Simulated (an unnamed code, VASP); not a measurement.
## KScSe2 in two plane-wave programs

One calculation is typed for both programs; each brings its own data sets and cutoff. How far apart do they land? The cell is invented: As first built, before any earlier steps moved the atoms (in the runner's words): it takes the ScAgSe2 structure with some of its atoms replaced by other elements, volume scaled by an estimate. It may not be a known or stable phase. The cell is taken from a series of VASP runs on this material, whose earlier steps may have relaxed, scaled or displaced it; both programs get it as it stands.

Calculated with the unnamed code; plane waves, with VASP 6.6.1 beside it; single point at PBE and band structure at PBE.

## 1. Set-up

The structure is trigonal, space group P-3m1 (No. 164). Conventional cell: a = 3.994 Å, b = 3.994 Å, c = 7.783 Å, α = 90.00°, β = 90.00°, γ = 120.00°. Se has 3 Sc at 2.75 Å and 3 K at 3.32 Å nearest. Sc has 6 Se at 2.75 Å nearest. K has 6 Se at 3.32 Å nearest. As first built, before any earlier steps moved the atoms (in the runner's words): sites of the ScAgSe2 structure (space group 164) filled with other elements, volume scaled by an estimate. Farther neighbours and most contacts between anions are not listed.

## 2. The unnamed code: single point, PBE

The unnamed code runs on its default PAW (the set named soft_2) files.

With cell and atoms fixed, the geometry can't cause a difference; cores, projectors, grids and the points listed under the comparison can.

Input file input.yaml:

```yaml
crystal:
  lattice:
    - [3.9936107685, 0.0, 0.0]
    - [-1.9968053843, 3.4585680172, 0.0]
    - [0.0, 0.0, 7.7827775027]
  atoms:
    - { symbol: Se, position: [0.33333333, 0.66666667, 0.1935507779] }
    - { symbol: Se, position: [0.66666667, 0.33333333, 0.8064492221] }
    - { symbol: Sc, position: [0.0, 0.0, 0.0] }
    - { symbol: K, position: [0.0, 0.0, 0.5] }
hamiltonian:
  xc: pbe
  pseudopotentials: { kind: paw }
kpoints:
  mp_grid: { grid: [8, 8, 4] }
scf:
  occupations: { method: fermi_dirac, width: 0.05 }
  n_extra_bands: 5
output:
  forces: true
  stress: true
  eigenvalues: true
  write_density: true
  write_potential: true
  elf: true
  volumetric_format: npy
```

Started as:

```bash
dft run input.yaml --threads 2 --pin off --max-ram 4608MiB --backend cpu --events-out ev --progress --plain --runs-dir out
```

Numbers of over 12 decimals in the logs are rounded to 6 here.

The log of the run:

```text
scf.n_extra_bands = 5 over 26 filled bands (N_el = 52.0): the run solves 31 bands
Engine: dft, aarch64-unknown-linux-gnu
Pseudopotentials: kind: paw
Pseudopotential: Se, paw, valence charge 16, recommended cutoff 420 eV (normal), Se.paw
Pseudopotential: Sc, paw, valence charge 11, recommended cutoff 420 eV (normal), Sc.paw
Pseudopotential: K, paw, valence charge 9, recommended cutoff 420 eV (normal), K.paw
Functional definition: PBE
  parameter kappa = 0.804
  parameter beta = 0.066725
  exchange = pbe_x(kappa = kappa, mu = beta*pi^2/3)
  correlation = pbe_c(beta = beta)
Crystal: 4 atoms, lattice volume = 107.497 Å³
Basis set: ecut = 420 eV, 2127 PW (Γ), exchange–correlation on 54×54×108 points (8 copies of the dense FFT grid, shifted against one another)
Bands: 31, of which v1, the nominal top of the filled ones, is band 26 counted from 1 (25 counted from 0)
Symmetry: 12 space group operations
Space group: P-3m1 (ITA 164), of the structure as read, at distance tolerance 4.8e-5 Å
k-points: 35 of 256
Non-local potential: Se, projectors of the file, l = 0: 2, l = 1: 2, l = 2: 3, l = 3: 1
Non-local potential: Sc, projectors of the file, l = 0: 3, l = 1: 2, l = 2: 3, l = 3: 1
Non-local potential: K, projectors of the file, l = 0: 3, l = 1: 2, l = 2: 2
PAW form: soft (Blöchl's): semilocal exchange-correlation on the pseudo side does not see the compensation charge
PAW one-centre angular grid: Se, 590 points (default); XC on 64 Gauss nodes
PAW one-centre angular grid: Sc, 590 points (default); XC on 64 Gauss nodes
PAW one-centre angular grid: K, 110 points (default); XC on 64 Gauss nodes
Initial density: superposition of atomic densities (neutral atoms: chi_scale 0, normalization atom), corrected by the library's trained network
Initial wavefunctions: pseudopotential atomic-orbital guess
Functional: x = pbe(κ = 0.804, μ = 0.219515), c = pbe(β = 0.066725)
SCF iter   1: F=—  HF=-14618.160719 eV  |F-HF|=—  |Δ(HF+E_count)|=         —  Δρ=8.90e-4  dr2=8.50e-4  ethr=1.77e-3  ⟨swp⟩=6.2  Hψ=4405  notcnv=0
preconditioner: auto → Resta (q_TF=auto, 2.417 Å⁻¹)  ε∞=4.0  [insulator: Δε(μ)=1.403 eV  Ē_g=9.678 eV  σ=0.050 eV  W_gap=1.00  n_scr=22 (ndim 8)  ℏωp=16.8 eV  f_vac=0.087  D(μ)=0.00/eV (n_scr^D=0)  ε∞_Penn≈4.0]
SCF iter   2: F=—  HF=-14618.160515 eV  |F-HF|=—  |Δ(HF+E_count)|=   2.03e-4  Δρ=4.18e-4  dr2=1.45e-4  ethr=1.63e-6  ⟨swp⟩=2.0  Hψ=2197  notcnv=0
SCF iter   3: F=—  HF=-14618.160591 eV  |F-HF|=—  |Δ(HF+E_count)|=   7.60e-5  Δρ=2.14e-4  dr2=3.36e-5  ethr=2.78e-7  ⟨swp⟩=2.0  Hψ=1291  notcnv=0
SCF iter   4: F=—  HF=-14618.160641 eV  |F-HF|=—  |Δ(HF+E_count)|=   4.95e-5  Δρ=4.14e-5  dr2=2.78e-6  ethr=6.47e-8  ⟨swp⟩=2.0  Hψ=1364  notcnv=0
SCF iter   5: F=—  HF=-14618.160642 eV  |F-HF|=—  |Δ(HF+E_count)|=   1.29e-6  Δρ=1.26e-5  dr2=2.99e-7  ethr=5.36e-9  ⟨swp⟩=2.3  Hψ=1903  notcnv=0
SCF iter   6: F=-14618.160642 eV  HF=-14618.160642 eV  |F-HF|=1.58e-8  |Δ(HF+E_count)|=   3.64e-8  Δρ=7.37e-6  dr2=7.68e-8  ethr=1.92e-10  ⟨swp⟩=8.8  Hψ=8843  notcnv=0
SCF 1 converged in 6 iterations: F = -14618.160642 eV  dr2 = 7.68e-8
  greatest PAW one-centre occupation: 1.000 electrons in one spin orbital (limit 2), on the Se atom at site 1 (counted from 0), in its partial waves of l = 2
SCF converged after 6 iterations
Free energy (F): -14618.160642 eV
Harris-Foulkes:  -14618.160642 eV  (|F-HF|=1.58e-8)
Internal energy: -14618.160642 eV  (E = F + TS)
E sigma→0 (E₀):  -14618.160642 eV
Entropy (-TS):   -0.000000 eV (-0.000 meV/atom)
Fermi energy:    7.498356 eV
--- Per-component energies (eV) ---
  E_band       = -1051.671273
  E_kinetic    = 754.289328
  E_local      = -7057.293096  (includes V_loc(G=0)·N_el)
  E_nonlocal   = -1099.985280
  E_hartree    = 3274.528077
  E_xc         = -450.632211
  E_vxc        = -493.988365  (∫ρ·V_xc dr)
  E_paw        = -5558.047379  (= ΣΔE_a)
  E_vpaw       = 296.247048  (= ΣTr[D̂ρ^β])
  E_aug_tail   = -0.001216  (compensation charges beyond the density's cutoff)
  E_ewald      = -4481.018864
  E_smearing   = -0.000000  (= −TS)
  E_closure    = 0.000000  (closes the sum)
  Σ components = -14618.160642   (vs F -14618.160642, Δ=0.00e0)
--- Forces (eV/Å), atoms counted from 1 ---
  atom   1  Se     0.00000000     0.00000000    -0.01107764
  atom   2  Se    -0.00000000    -0.00000000     0.01107764
  atom   3  Sc     0.00000000     0.00000000     0.00000000
  atom   4  K      0.00000000     0.00000000     0.00000000
  max |Σ_I F_I| component: 2.31e-18 eV/Å
--- Stress (GPa, compression-positive) ---
       -0.082760       0.000000      -0.000000
        0.000000      -0.082760      -0.000000
       -0.000000      -0.000000      -0.074896
  P = ⅓ Tr σ = -0.0801 GPa (-0.801 kbar)
--- Band table (eV; the first three rows and the last of 35) ---
  k-point 0: bands = [... 22 lower, 5.1504, 6.1781, 6.8100, 6.8100, 8.6087, 8.7477, 8.7477, 9.8216, ... 1 higher]
  k-point 1: bands = [... 22 lower, 5.1669, 5.7106, 6.7644, 6.7644, 8.7557, 8.7557, 8.8741, 10.2264, ... 1 higher]
  k-point 2: bands = [... 22 lower, 5.1840, 5.2477, 6.7190, 6.7190, 8.7635, 8.7635, 9.0544, 10.7297, ... 1 higher]
  k-point 34: bands = [... 22 lower, 4.3541, 4.9278, 5.1572, 5.2213, 8.9609, 9.4212, 9.4832, 10.1822, ... 1 higher]
```

Elapsed: 4.5 s, on 2 threads of Arm Neoverse V2, shared host; peak memory 0.42 GiB; 8.2 s of CPU time.

The run ends at a pressure of -0.08 GPa, with forces up to 0.011 eV/Å.

## 3. VASP: single point, PBE

The same cell, functional, mesh and smearing now go to VASP, with its own data sets and cutoff.

Lines of VASP's logs that name or quote its potential files are left out.

Input file INCAR:

```
SYSTEM = KScSe2
PREC = Accurate
ENCUT = 400
EDIFF = 1E-06
NELM = 100
ISMEAR = -1
SIGMA = 0.05
LREAL = .FALSE.
ALGO = Normal
GGA = PE
NBANDS = 22
LORBIT = 11
LWAVE = .FALSE.
LCHARG = .TRUE.
ISIF = 2
LELF = .TRUE.
LVHAR = .TRUE.
```

Input file POSCAR:

```
KScSe2
1.0
    3.9936107685      0.0000000000      0.0000000000
   -1.9968053843      3.4585680172      0.0000000000
    0.0000000000      0.0000000000      7.7827775027
Se Sc K
2 1 1
Direct
    0.3333333300      0.6666666700      0.1935507779
    0.6666666700      0.3333333300      0.8064492221
    0.0000000000      0.0000000000      0.0000000000
    0.0000000000      0.0000000000      0.5000000000
```

Input file KPOINTS:

```
Automatic mesh
0
Gamma
8 8 4
0 0 0
```

Potentials, in the order of the species: Se, Sc_sv and K_sv (PBE family, release 64).

Started as:

```bash
mpirun -np 2 vasp_std
```

The log of the run:

```text
[banner, memory and clock lines left out]
running    2 mpi-ranks, on    1 nodes
 distrk:  each k-point on    2 cores,    1 groups
 distr:  one band on    1 cores,    2 groups

 POSCAR found type information on POSCAR SeScK
 POSCAR found :  3 types and       4 ions
 LDA part: xc-table for (Slater+PW92), standard interpolation
 POSCAR, INCAR and KPOINTS ok, starting setup
 FFT: planning ... GRIDC
 FFT: planning ... GRID_SOFT
 FFT: planning ... GRID
 WAVECAR not read
 entering main loop
       N       E                     dE             d eps       ncg     rms          rms(c)
DAV:   1     0.267411993142E+03    0.26741E+03   -0.11833E+04  1540   0.110E+03
DAV:   2     0.580483247354E+01   -0.26161E+03   -0.25163E+03  1660   0.376E+02
DAV:   3    -0.223418979122E+02   -0.28147E+02   -0.27195E+02  2850   0.103E+02
DAV:   4    -0.232459788534E+02   -0.90408E+00   -0.90112E+00  2096   0.153E+01
DAV:   5    -0.233051926606E+02   -0.59214E-01   -0.59191E-01  2582   0.350E+00    0.874E+00
DAV:   6    -0.207323944845E+02    0.25728E+01   -0.65465E+00  2234   0.229E+01    0.388E+00
DAV:   7    -0.207003798625E+02    0.32015E-01   -0.64605E-01  1866   0.438E+00    0.254E+00
DAV:   8    -0.206858373972E+02    0.14542E-01   -0.16504E-01  2000   0.227E+00    0.456E-01
DAV:   9    -0.206875481661E+02   -0.17108E-02   -0.41171E-02  2544   0.157E+00    0.267E-01
DAV:  10    -0.206877189675E+02   -0.17080E-03   -0.44202E-03  2176   0.767E-01    0.116E-01
DAV:  11    -0.206880067392E+02   -0.28777E-03   -0.11329E-03  2194   0.402E-01    0.649E-02
DAV:  12    -0.206880318134E+02   -0.25074E-04   -0.18884E-04  2460   0.161E-01    0.269E-02
DAV:  13    -0.206880945726E+02   -0.62759E-04   -0.97476E-05  1612   0.535E-02    0.976E-03
DAV:  14    -0.206880959961E+02   -0.14235E-05   -0.97645E-06  2262   0.305E-02    0.404E-03
DAV:  15    -0.206880966493E+02   -0.65319E-06   -0.17945E-06  1408   0.109E-02
   1 F= -.20688097E+02 E0= -.20688097E+02  d E =-.577229E-07
```

OUTCAR, selected parts (step 3):

```text
ion  position               nearest neighbor table
   1  0.333  0.667  0.194-   3 2.75   3 2.75   3 2.75
   2  0.667  0.333  0.806-   3 2.75   3 2.75   3 2.75
   3  0.000  0.000  0.000-   1 2.75   2 2.75   2 2.75   1 2.75   2 2.75   1 2.75
   4  0.000  0.000  0.500-

  LATTYP: Found a hexagonal cell.
 ALAT       =     3.9936107685
 C/A-ratio  =     1.9488072208

 Subroutine GETGRP returns: Found 12 space group operations
 (whereof 12 operations were pure point group operations)

The static configuration has the point symmetry D_3d.

 Found     35 irreducible k-points:

   k-points           NKPTS =     35   k-points in BZ     NKDIM =     35   number of bands    NBANDS=     22

   dimension x,y,z NGX =    28 NGY =   28 NGZ =   54
   dimension x,y,z NGXF=    56 NGYF=   56 NGZF=  108

   ENCUT  =  400.0 eV  29.40 Ry    5.42 a.u.   6.51  6.51 12.69*2*pi/ulx,y,z

   NELECT =      32.0000    total number of electrons

 k-points in reciprocal lattice and weights: Automatic mesh
   0.00000000  0.00000000  0.00000000       0.004
   0.12500000  0.00000000  0.00000000       0.023
   0.25000000  0.00000000  0.00000000       0.023
   0.37500000 -0.00000000  0.00000000       0.023
   0.50000000  0.00000000  0.00000000       0.012
   0.12500000  0.12500000  0.00000000       0.023
   0.25000000  0.12500000  0.00000000       0.047
   0.37500000  0.12500000  0.00000000       0.047
   0.25000000  0.25000000  0.00000000       0.023
[...]
0.25000000  0.25000000  0.50000000       0.023
   0.37500000  0.25000000  0.50000000       0.023

 average (electrostatic) potential at core
       1 -54.9193       2 -54.9193       3 -49.1303       4 -35.1460

 E-fermi :   2.8035

 k-point     1 :       0.0000    0.0000    0.0000
  band No.  band energies     occupation
    ...
     12       0.4543      2.00000
     13       0.4543      2.00000
     14       1.4869      2.00000
     15       2.1203      2.00000
     16       2.1203      2.00000
     17       3.9093      0.00000
     18       4.0476      0.00000
     19       4.0476      0.00000
     20       5.1259      0.00000
     21       5.9079      0.00000
    ...

 k-point     2 :       0.1250    0.0000    0.0000
  band No.  band energies     occupation
    ...
     12       0.1180      2.00000
     13       0.4763      2.00000
     14       1.2824      2.00000
     15       1.5886      2.00000
     16       1.8539      2.00000
     17       3.9421      0.00000
     18       4.1793      0.00000
     19       4.2980      0.00000
     20       5.4663      0.00000
     21       5.7837      0.00000
    ...

 k-point     3 :       0.2500    0.0000    0.0000
  band No.  band energies     occupation
    ...
     12      -0.4321      2.00000
     13       0.1085      2.00000
     14       0.5190      2.00000
     15       1.3845      2.00000
     16       1.4030      2.00000
     17       3.8054      0.00000
     18       4.5426      0.00000
     19       4.6421      0.00000
     20       5.4405      0.00000
     21       5.8624      0.00000
    ...

  Total        0.0107779      0.0107779      0.0284134     -0.0000000     -0.0000000     -0.0000000
  in kB        0.1606376      0.1606376      0.4234835     -0.0000000     -0.0000000     -0.0000000
  external PRESSURE =       0.2482529 kB  Pullay stress =       0.0000000 kB

  energy-cutoff  :      400.00
  volume of cell :      107.50
      direct lattice vectors                 reciprocal lattice vectors
     3.993610768  0.000000000  0.000000000     0.250399966  0.144568503  0.000000000
    -1.996805384  3.458568017  0.000000000     0.000000000  0.289137006  0.000000000
     0.000000000  0.000000000  7.782777503     0.000000000  0.000000000  0.128488833

 POSITION                                       TOTAL-FORCE (eV/Angst)
 -----------------------------------------------------------------------------------
     -0.00000      2.30571      1.50636         0.000000      0.000000      0.003017
      1.99681      1.15286      6.27641        -0.000000      0.000000     -0.003017
      0.00000      0.00000      0.00000         0.000000      0.000000      0.000000
      0.00000      0.00000      3.89139         0.000000      0.000000      0.000000
 -----------------------------------------------------------------------------------
    total drift:                                0.000000      0.000000      0.000000

  FREE ENERGIE OF THE ION-ELECTRON SYSTEM (eV)
  ---------------------------------------------------
  free  energy   TOTEN  =       -20.6880966493 eV

  energy  without entropy=      -20.6880965916  energy(sigma->0) =      -20.68809662

 total charge
# of ion       s       p       d       tot
------------------------------------------
    1        1.438   2.456   0.011   3.905
    2        1.438   2.456   0.011   3.905
    3        2.182   6.141   0.928   9.251
    4        1.962   5.579   0.035   7.576
--------------------------------------------------
tot          7.021  16.631   0.984  24.636

[... 3 further parts left out ...]
```

The run ends at a pressure of 0.02 GPa, with forces up to 0.0030 eV/Å.

## 4. Comparison

Known differences besides the potentials themselves: the data sets hold 52 valence electrons in the unnamed code (default PAW (the set named soft_2) files) and 32 in VASP; the cutoff is 420 eV in the unnamed code and 400 eV in VASP; VASP leaves aspherical gradient terms in its spheres out (LASPH is not set), the unnamed code keeps them. Total energies have different zeros and are not compared.

The two programs side by side:

```tsv
quantity	unnamed code	VASP	difference
pressure (GPa)	-0.08	0.02	-0.10
gap on the k mesh (eV)	1.417	1.407	+0.010
```

At this near-relaxed geometry the largest component of a force difference is 14 meV/Å. A gap on the mesh is an upper bound, since the band edges may lie between its points.

## 5. VASP: band structure, PBE

Levels along a path test the potential and the projectors away from the mesh points.

Input file INCAR:

```
SYSTEM = KScSe2
PREC = Accurate
ENCUT = 400
EDIFF = 1E-06
NELM = 100
ISMEAR = -1
SIGMA = 0.05
LREAL = .FALSE.
ALGO = Normal
GGA = PE
NBANDS = 30
LORBIT = 11
LWAVE = .FALSE.
LCHARG = .FALSE.
KPAR = 2
```

POSCAR is that of step 3.

KPOINTS is that of step 3.

Input file KPOINTS_OPT:

```
Line mode
16
Line-mode
Reciprocal
  0.00000000   0.00000000   0.00000000 GAMMA
  0.50000000   0.00000000   0.00000000 M

  0.50000000   0.00000000   0.00000000 M
  0.33333333   0.33333333   0.00000000 K

  0.33333333   0.33333333   0.00000000 K
  0.00000000   0.00000000   0.00000000 GAMMA

  0.00000000   0.00000000   0.00000000 GAMMA
  0.00000000   0.00000000   0.50000000 A

  0.00000000   0.00000000   0.50000000 A
  0.50000000   0.00000000   0.50000000 L

  0.50000000   0.00000000   0.50000000 L
  0.33333333   0.33333333   0.50000000 H

  0.33333333   0.33333333   0.50000000 H
  0.00000000   0.00000000   0.50000000 A

  0.50000000   0.00000000   0.50000000 L
  0.50000000   0.00000000   0.00000000 M

  0.33333333   0.33333333   0.00000000 K
  0.33333333   0.33333333   0.50000000 H
```

Started as:

```bash
mpirun -np 2 vasp_std
```

The log of the run:

```text
[banner, memory and clock lines left out]
running    2 mpi-ranks, on    1 nodes
[...]
LDA part: xc-table for (Slater+PW92), standard interpolation
 POSCAR, INCAR and KPOINTS ok, starting setup
[...]
entering main loop
       N       E                     dE             d eps       ncg     rms          rms(c)
DAV:   1     0.243493347804E+03    0.24349E+03   -0.11190E+04  2116   0.802E+02
DAV:   2    -0.233952856040E+01   -0.24583E+03   -0.22906E+03  2128   0.280E+02
DAV:   3    -0.223959804285E+02   -0.20056E+02   -0.19617E+02  3424   0.730E+01
DAV:   4    -0.232555631627E+02   -0.85958E+00   -0.85354E+00  3152   0.133E+01
[...]
DAV:  13    -0.206881036284E+02   -0.64574E-04   -0.99349E-05  2334   0.547E-02    0.183E-02
DAV:  14    -0.206880958861E+02    0.77423E-05   -0.10748E-05  3092   0.396E-02    0.356E-03
DAV:  15    -0.206880966161E+02   -0.73000E-06   -0.19344E-06  2108   0.578E-03
   1 F= -.20688097E+02 E0= -.20688097E+02  d E =-.577183E-07
 Start KPOINTS_OPT (optional k-point list driver)
k-point batch [1-35\144]
       N       E                     dE             ncg
DAV:   1    -0.533154247319E+04   -0.28959E+05     2116
DAV:   2    -0.137606289471E+05   -0.84291E+04     2100
DAV:   3    -0.144005128862E+05   -0.63988E+03     3360
DAV:   4    -0.144299318760E+05   -0.29419E+02     2968
DAV:   5    -0.144315822256E+05   -0.16503E+01     3260
DAV:   6    -0.144316115520E+05   -0.29326E-01     3100
DAV:   7    -0.144316130246E+05   -0.14726E-02     3076
DAV:   8    -0.144316130354E+05   -0.10852E-04     2770
DAV:   9    -0.144316130357E+05   -0.25112E-06     1730
[...]
k-point batch [141-144\144]
       N       E                     dE             ncg
DAV:   1     0.251782275223E+05   -0.43278E+04      248
DAV:   2     0.242515390371E+05   -0.92669E+03      246
DAV:   3     0.241791631393E+05   -0.72376E+02      394
DAV:   4     0.241763122401E+05   -0.28509E+01      368
DAV:   5     0.241761600315E+05   -0.15221E+00      328
DAV:   6     0.241761552782E+05   -0.47533E-02      378
DAV:   7     0.241761551625E+05   -0.11568E-03      334
DAV:   8     0.241761551618E+05   -0.67769E-06      314
```

Hardware: 2 MPI ranks of AMD EPYC 7R43 (Zen 3), shared host.

(Continued in part 2 of 2.)

[Lines on the potential files, build, host, timing and source positions are cut from VASP's logs without a mark.]

[Logs are printed without paths, hosts, clocks, repeated set-up lines and the standing remarks that a program may print on its own settings, such as how far it seeks lower states.]

[Hosts, paths, dates, database ids (printed as entryN), source tags and the programs' standing remarks are cut or masked in the printed files.]
